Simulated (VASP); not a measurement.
# Hf8CuO16 (a cell with a defect) in VASP: single point with r2SCANh

Aim: the single point of Hf8CuO16 (a cell with a defect) with r2SCANh.

Everything below comes from runs of VASP 6.6.1. Logs are shortened: lines on timing, memory, paths and dates and some standing lists are left out, and cuts for length are marked.

## 1. The cell of the first run

The cell holds a defect, 25 atoms: a = 7.328 Å, b = 7.328 Å, c = 7.328 Å, α = 121.07°, β = 121.07°, γ = 88.16°.

## 2. Single point, r2SCANh, collinear spin

Input file POSCAR:

```
Hf8CuO16
1.0
   -3.6047748000      3.6047748000      5.2647067900
    3.6047748000     -3.6047748000      5.2647067900
    3.6047748000      3.6047748000     -5.2647067900
Hf O Cu
8 16 1
Direct
    0.0389344900      0.1026765500      0.6318971300
    0.0015242600      0.5109902400      0.0498377400
    0.5301266700      0.0255107800      0.1137081800
    0.5650861500      0.5830155500      0.6026136000
    0.0187175300      0.0569494500      0.1121645000
    0.0780094100      0.5466785600      0.5966590900
    0.5675571000      0.0686781800      0.6009092200
    0.5293796100      0.5470608200      0.1179283600
    0.1466681900      0.4543848400      0.8450795000
   -0.1108939800      0.7471675000      0.0016256000
    0.4316465700      0.2942680600      0.1279713600
    0.6293527000      0.9488182700      0.8378850100
    0.3164227300      0.1660511400      0.6343913300
    0.3853484000      0.6961706100      0.3436116300
    0.8918660200      0.1851789400      0.3398995000
    0.7894552700      0.6342332400      0.5327758500
    0.2004183900      0.4086874500      0.3712866500
    0.1778145000      0.8868495700      0.7527368400
    0.6862314800      0.3298925900      0.6184683000
    0.7015024500      0.9071388600      0.3620040700
    0.3140956200     -0.0134856200      0.2062517200
    0.4430182000      0.6604885800      0.8675254600
    0.9358212700      0.1520700400      0.8635993200
    0.7564657600      0.4222250700      0.0667760500
    0.2412784600     -0.1689292200     -0.4845220900
```

Input file INCAR.step1:

```
ALGO = Normal ; EDIFF = 1E-5
ENCUT = 580 ; GGA = PE
GGA_COMPAT = F ; ISIF = 2
ISMEAR = -1 ; ISPIN = 2
LASPH = T ; LCHARG = F
LMAXMIX = 4 ; LORBIT = 11
LREAL = F ; LWAVE = T
MAGMOM = 0.05 0.06 0 0 0.01 0.01 0 0.01 0.01 0.02 0 0 0.01 0.03 0 0.01 0.01 0.08 0.01 0 0 0 0.01 0.01 0.12 ; NBANDS = 116
NELM = 200 ; NUPDOWN = 1.0
PREC = Accurate ; SIGMA = 0.01
```

Input file INCAR.step2:

```
AEXX = 0.1 ; ALGO = Normal
EDIFF = 1E-6 ; ENCUT = 580
GGA_COMPAT = F ; ISIF = 2
ISMEAR = -1 ; ISPIN = 2
ISTART = 1 ; LASPH = T
LCHARG = F ; LHFCALC = T
LMAXMIX = 4 ; LMIXTAU = T
LORBIT = 11 ; LREAL = F
LWAVE = F ; MAGMOM = 0.05 0.06 0 0 0.01 0.01 0 0.01 0.01 0.02 0 0 0.01 0.03 0 0.01 0.01 0.08 0.01 0 0 0 0.01 0.01 0.12
METAGGA = R2SCAN ; NBANDS = 116
NELM = 200 ; NUPDOWN = 1.0
PREC = Accurate ; PRECFOCK = Fast
SIGMA = 0.01
```

Input file KPOINTS:

```
k-points
0
Gamma
  1 1 1
```

Potentials or basis: VASP PAW PBE potentials, release 64 (Hf_pv, O, Cu).

Started as:

```sh
> cat potpaw_PBE.64/Hf_pv/POTCAR potpaw_PBE.64/O/POTCAR potpaw_PBE.64/Cu/POTCAR > POTCAR
> cp INCAR.step1 INCAR
> mpirun -np 1 vasp_gam > vasp.out
> cp INCAR.step2 INCAR
> mpirun -np 1 vasp_gam > vasp.out
```

OUTCAR:

```text
AEXX = 0.1
   EDIFF = 1E-6
   ENCUT = 580
   ISIF = 2
   ISMEAR = -1
   ISPIN = 2
   ISTART = 1
   LASPH = T
   LHFCALC = T
   LORBIT = 11
   LREAL = F
   METAGGA = R2SCAN
   NELM = 200
   NUPDOWN = 1.0
   PREC = Accurate
   PRECFOCK = Fast

 ion  position               nearest neighbor table
   1  0.039  0.103  0.632-  23 2.06  20 2.08  13 2.09   9 2.10  18 2.18  15 2.24  25 2.50  11 2.77
                             2 3.12   7 3.35   6 3.43   8 3.43   3 3.46   5 3.57   5 3.78   3 3.82
   2  0.002  0.511  0.050-  10 2.01  24 2.01   9 2.13  23 2.17  14 2.32  19 2.33  25 2.46  17 2.54
                             1 3.12   7 3.21   4 3.48   5 3.57   6 3.61   8 3.64   8 3.73   6 3.77
   3  0.530  0.026  0.114-  11 2.05  21 2.09  22 2.18  15 2.19  20 2.20  18 2.25  12 2.29  19 2.69
                            25 3.15   7 3.28   6 3.42   1 3.46   8 3.52   5 3.60   4 3.61   4 3.69
   4  0.565  0.583  0.603-  16 2.05  19 2.06  12 2.20  17 2.23  14 2.24  10 2.24  22 2.35  11 2.56
                            25 2.95   8 3.29   5 3.41   2 3.48   6 3.56   7 3.57   3 3.61   3 3.69
   5  0.019  0.057  0.112-  10 2.04  21 2.05  23 2.08  15 2.11  17 2.14  12 2.32  13 2.90   6 3.32
                             4 3.41   7 3.54   1 3.57   2 3.57   3 3.60   7 3.72   3 3.74   1 3.78
   6  0.078  0.547  0.597-  17 2.07  16 2.07   9 2.08  18 2.09  22 2.18  15 2.20  25 2.88  24 2.92
                             5 3.32   3 3.42   1 3.43   8 3.53   4 3.56   2 3.61   8 3.73   2 3.77
   7  0.568  0.069  0.601-  13 2.04  19 2.04  12 2.17  23 2.21  21 2.22  20 2.23  14 2.26  24 2.55
                            25 2.60   2 3.21   3 3.28   1 3.35   8 3.51   5 3.54   4 3.57   5 3.72
   8  0.529  0.547  0.118-  24 1.98  11 2.06  20 2.18  22 2.19  14 2.21   9 2.29  16 2.32  13 2.67
                             4 3.29   1 3.43   7 3.51   3 3.52   6 3.53   2 3.64   2 3.73   6 3.73
   9  0.147  0.454  0.845-   6 2.08   1 2.10   2 2.13   8 2.29
  10  0.889  0.747  0.002-   2 2.01   5 2.04   4 2.24
  11  0.432  0.294  0.128-   3 2.05   8 2.06   4 2.56   1 2.77
  12  0.629  0.949  0.838-   7 2.17   4 2.20   3 2.29   5 2.32  25 2.35
  13  0.316  0.166  0.634-   7 2.04   1 2.09  25 2.11   8 2.67   5 2.90
  14  0.385  0.696  0.344-  25 1.92   8 2.21   4 2.24   7 2.26   2 2.32
  15  0.892  0.185  0.340-   5 2.11   3 2.19   6 2.20   1 2.24
  16  0.789  0.634  0.533-   4 2.05   6 2.07   8 2.32
  17  0.200  0.409  0.371-   6 2.07   5 2.14   4 2.23   2 2.54
  18  0.178  0.887  0.753-  25 1.87   6 2.09   1 2.18   3 2.25
  19  0.686  0.330  0.618-   7 2.04   4 2.06   2 2.33   3 2.69
  20  0.702  0.907  0.362-   1 2.08   8 2.18   3 2.20   7 2.23
  21  0.314  0.987  0.206-   5 2.05   3 2.09   7 2.22
  22  0.443  0.660  0.868-   6 2.18   3 2.18   8 2.19   4 2.35
  23  0.936  0.152  0.864-   1 2.06   5 2.08   2 2.17   7 2.21
  24  0.756  0.422  0.067-   8 1.98   2 2.01   7 2.55   6 2.92
  25  0.241  0.831  0.515-  18 1.87  14 1.92  13 2.11  12 2.35   2 2.46   1 2.50   7 2.60   6 2.88
                             4 2.95   3 3.15

  LATTYP: Found a body centered tetragonal cell.
 ALAT       =     7.2095496000
 C/A-ratio  =     1.4604814675

  Lattice vectors:

 A1 = (  -3.6047748000,   3.6047748000,   5.2647067900)
 A2 = (   3.6047748000,  -3.6047748000,   5.2647067900)
 A3 = (   3.6047748000,   3.6047748000,  -5.2647067900)

Analysis of symmetry for initial positions (statically):
=====================================================================
 Subroutine PRICEL returns:
 Original cell was already a primitive cell.

 Routine SETGRP: Setting up the symmetry group for a
 body centered tetragonal supercell.

 Subroutine GETGRP returns: Found  1 space group operations
 (whereof  1 operations were pure point group operations)
 out of a pool of 16 trial point group operations.

The static configuration has the point symmetry C_1 .

Analysis of symmetry for dynamics (positions and initial velocities):
=====================================================================
 Subroutine PRICEL returns:
 Original cell was already a primitive cell.

 Routine SETGRP: Setting up the symmetry group for a
 body centered tetragonal supercell.

 Subroutine GETGRP returns: Found  1 space group operations
 (whereof  1 operations were pure point group operations)
 out of a pool of 16 trial point group operations.

The dynamic configuration has the point symmetry C_1 .

Analysis of structural, dynamic, and magnetic symmetry:
=====================================================================
 Subroutine PRICEL returns:
 Original cell was already a primitive cell.

 Routine SETGRP: Setting up the symmetry group for a
 body centered tetragonal supercell.

 Subroutine GETGRP returns: Found  1 space group operations
 (whereof  1 operations were pure point group operations)
 out of a pool of 16 trial point group operations.

The overall configuration has the point symmetry C_1 .
[... 126 lines left out ...]
   NFREE  =      0    steps in history (QN), initial steepest desc. (CG)
   ISIF   =      2    stress and relaxation
   ISYM   =      3    0-nonsym 1-usesym 2-fastsym
   POTIM  = 0.5000    time-step for ionic-motion
   TEBEG  =    0.0;   TEEND  =   0.0 temperature during run
   PSTRESS=    0.0 pullay stress
   NELECT =     187.0000    total number of electrons
   NUPDOWN=       1.0000    fix difference up-down
   EMIN   =  10.00;   EMAX   =-10.00  energy-range for DOS
   EFERMI =   0.00;   METHOD = LEGACY
   ISMEAR =    -1;   SIGMA  =   0.01  broadening in eV -4-tet -1-fermi 0-gaus
   EFERMI_NEDOS =   21; number of points for ismear=-14 and -15
   IALGO  =     38    algorithm
   IMIX   =      1    mixing-type and parameters
     AMIX     =   0.40;   BMIX     =  1.00
     AMIX_MAG =   1.60;   BMIX_MAG =  1.00
  volume/ion in A,a.u.               =      10.95        73.87
  Fermi-wavevector in a.u.,A,eV,Ry     =   1.441978  2.724943 28.290590  2.079300
  Thomas-Fermi vector in A             =   2.560549
   LORBIT       =     11    0 simple, 1 ext, 2 COOP (PROOUT), +10 PAW based schemes
   METAGGA = R2SCAN    functional components
   LHFCALC =     T    Hartree Fock is set to
   PRECFOCK=fast      Normal, Fast or Accurate (Low or Medium for compatibility)
   ENCUT4O =  -1.0   cutoff for four orbital integrals eV
   NKREDX  =     1    reduce k-point grid by
   NKREDY  =     1    reduce k-point grid by
   NKREDZ  =     1    reduce k-point grid by
   AEXX    =    0.1000 exact exchange contribution
   HFSCREEN=    0.0000 screening length (either q_TF or 0.3 A-1)
   HFSCREENC=   0.0000 screening length for correlation (either q_TF or 0.3 A-1)
   ENCUTFOCK=  -1.0 apply spherical cutoff to Coloumb kernel
   IVDW    =     0    specifies the selected vdW correction
   LEPSILON=     F    determine dielectric tensor
   LRPA    =     F    only Hartree local field effects (RPA)
 spin polarized calculation
  energy-cutoff  :      580.00
  volume of cell :      273.65
 maximum number of plane-waves:      4337
 NGX is ok and might be reduce to    60
  NGX = 30; NGY = 30; NGZ = 30

 number of electron     187.0000004 magnetization       1.0000000

 Free energy of the ion-electron system (eV)
  ---------------------------------------------------
  ext. energy  EPLUGINS =         0.00000000
  ---------------------------------------------------
  free energy    TOTEN  =      -551.72088268 eV

  energy without entropy =     -551.72088268  energy(sigma->0) =     -551.72088268

 E-fermi :   3.9415     XC(G=0): -11.4826

 val. band max:        5.9467535356   @ k =   0.0000   0.0000   0.0000
 cond. band min:       7.4293614434   @ k =   0.0000   0.0000   0.0000
 fundamental gap:      1.4826079078
 Fermi energy:         6.2774703060

 spin component 1

 k-point     1 :       0.0000    0.0000    0.0000
  band No.  band energies     occupation
      1     -28.3948      1.00000
      2     -28.3480      1.00000
      3     -28.3277      1.00000
      4     -28.2667      1.00000
      5     -28.2322      1.00000
      6     -28.2005      1.00000
[... 97 lines left out ...]
    104       9.8860      0.00000
    105      10.0467      0.00000
 Fermi energy:         3.9415398342

 spin component 2

 k-point     1 :       0.0000    0.0000    0.0000
  band No.  band energies     occupation
      1     -28.3247      1.00000
      2     -28.3144      1.00000
      3     -28.2988      1.00000
      4     -28.2431      1.00000
      5     -28.2158      1.00000
      6     -28.1842      1.00000
[... 97 lines left out ...]
    104      10.0214      0.00000
    105      10.0932      0.00000
 [bands above 105 left out]

------------------------ aborting loop because EDIFF is reached ----------------------------------------

  FORCE on cell =-STRESS in cart. coord.  units (eV):
  Direction    XX          YY          ZZ          XY          YZ          ZX
  --------------------------------------------------------------------------------------
  -------------------------------------------------------------------------------------
  Total        2.1882211    -16.5032374     -5.0317392      7.6041759      0.0465199      0.3462054
  in kB       12.8118347    -96.6249480    -29.4603737     44.5217557      0.2723697      2.0270009
  external PRESSURE =     -37.7578290 kB  Pullay stress =       0.0000000 kB

 VOLUME and BASIS-vectors are now :
 -----------------------------------------------------------------------------
  energy-cutoff  :      580.00
  volume of cell :      273.65
      direct lattice vectors                 reciprocal lattice vectors
    -3.604774800  3.604774800  5.264706790     0.000000000  0.138704920  0.094972051
     3.604774800 -3.604774800  5.264706790     0.138704920  0.000000000  0.094972051
     3.604774800  3.604774800 -5.264706790     0.138704920  0.138704920  0.000000000

 POSITION                                       TOTAL-FORCE (eV/Angst)
 -----------------------------------------------------------------------------------
      2.50762      2.04807     -2.58121        -0.017422      0.125563     -0.038486
      2.01616     -1.65686      2.43586         0.055490     -0.191318     -0.023112
     -1.40913      2.22892      2.32663         0.021036     -0.183405     -0.159126
      2.23692      2.10765      2.87183        -0.073411      0.126543      0.202561
      0.54215      0.26651     -0.19215         0.009446     -0.044185     -0.014283
      3.84027      0.46137      0.14756         0.090466      0.089247      0.038600
[... 17 lines left out ...]
     -0.96415      1.44558      5.85391         0.095246     -0.154523      0.162034
      3.98425     -0.26789      2.93176        -0.006853     -0.100334      0.044581
 -----------------------------------------------------------------------------------
    total drift:                                0.001033     -0.002221     -0.000283

  FREE ENERGIE OF THE ION-ELECTRON SYSTEM (eV)
  ---------------------------------------------------
  free  energy   TOTEN  =      -551.7208826764 eV

  energy  without entropy=     -551.7208826764  energy(sigma->0) =     -551.72088268

 total charge

# of ion       s       p       d       tot
------------------------------------------
    1        0.326   6.617   1.495   8.438
    2        0.334   6.619   1.517   8.469
    3        0.305   6.578   1.348   8.231
    4        0.300   6.564   1.345   8.210
    5        0.320   6.585   1.411   8.315
    6        0.323   6.600   1.416   8.338
[... 17 lines left out ...]
   24        1.570   3.558   0.000   5.128
   25        0.490   0.502   9.342  10.334
--------------------------------------------------
tot         28.060 110.400  20.697 159.157

 magnetization (x)

# of ion       s       p       d       tot
------------------------------------------
    1        0.009   0.016   0.088   0.113
    2        0.015   0.027   0.129   0.171
    3        0.003   0.000   0.003   0.005
    4        0.004   0.001   0.005   0.010
    5        0.002   0.003   0.024   0.030
    6        0.004   0.001   0.020   0.025
[... 17 lines left out ...]
   24        0.002   0.004   0.000   0.006
   25        0.049   0.063   0.085   0.198
--------------------------------------------------
tot          0.123   0.257   0.377   0.758
```

It took 15 min on 1 thread of AMD EPYC 7R43 (Zen 3), shared host; peak memory 0.77 GiB.

What came out:

```
Free energy                                           : -551.7209 eV
Pressure                                              : -3.8 GPa
Largest force                                         : 0.276 eV/Å
Net moment                                            : 1.00 μB per cell
Site moments                                          : Hf +0.11, +0.17, +0.01, +0.03, +0.02 (each value once); O +0.01, +0.02, +0.00, +0.03, -0.00, +0.07 (each value once); Cu +0.20 μB
Valence electrons inside the program's atomic spheres : Hf 8.44, 8.47, 8.23, 8.21, 8.31, 8.34, 8.38, 8.27; O 5.18, 5.14, 5.11, 5.12, 5.09, 5.13, 5.15, 5.16, 5.19 (each value once); Cu 10.33
```

Forces in eV/Å, atoms in the order of the input:
```
Hf  -0.017  0.126 -0.038
Hf   0.055 -0.191 -0.023
Hf   0.021 -0.183 -0.159
Hf  -0.073  0.127  0.203
Hf   0.009 -0.044 -0.014
Hf   0.090  0.089  0.039
Hf   0.036 -0.101  0.047
Hf   0.021  0.106 -0.108
O   -0.118 -0.062 -0.141
O   -0.115 -0.061  0.191
O   -0.090  0.136  0.190
O   -0.131 -0.031 -0.013
O   -0.174  0.123 -0.176
O   -0.032  0.188  0.066
O   -0.052  0.114  0.069
O   -0.085  0.055 -0.222
O    0.145 -0.030 -0.174
O   -0.147  0.147 -0.005
O    0.107 -0.009 -0.219
O    0.153 -0.044  0.043
O    0.132  0.003  0.135
O    0.125 -0.102 -0.036
O    0.053 -0.098  0.140
O    0.095 -0.155  0.162
Cu  -0.007 -0.100  0.045
```

Caveat: the k points lie up to 1.06 Å⁻¹ apart; the PAW data sets were made with another functional, which shifts forces and pressure a little; spin-orbit coupling is left out, which moves the levels of the heavy elements; the total moment is fixed, so each spin has its own Fermi level.
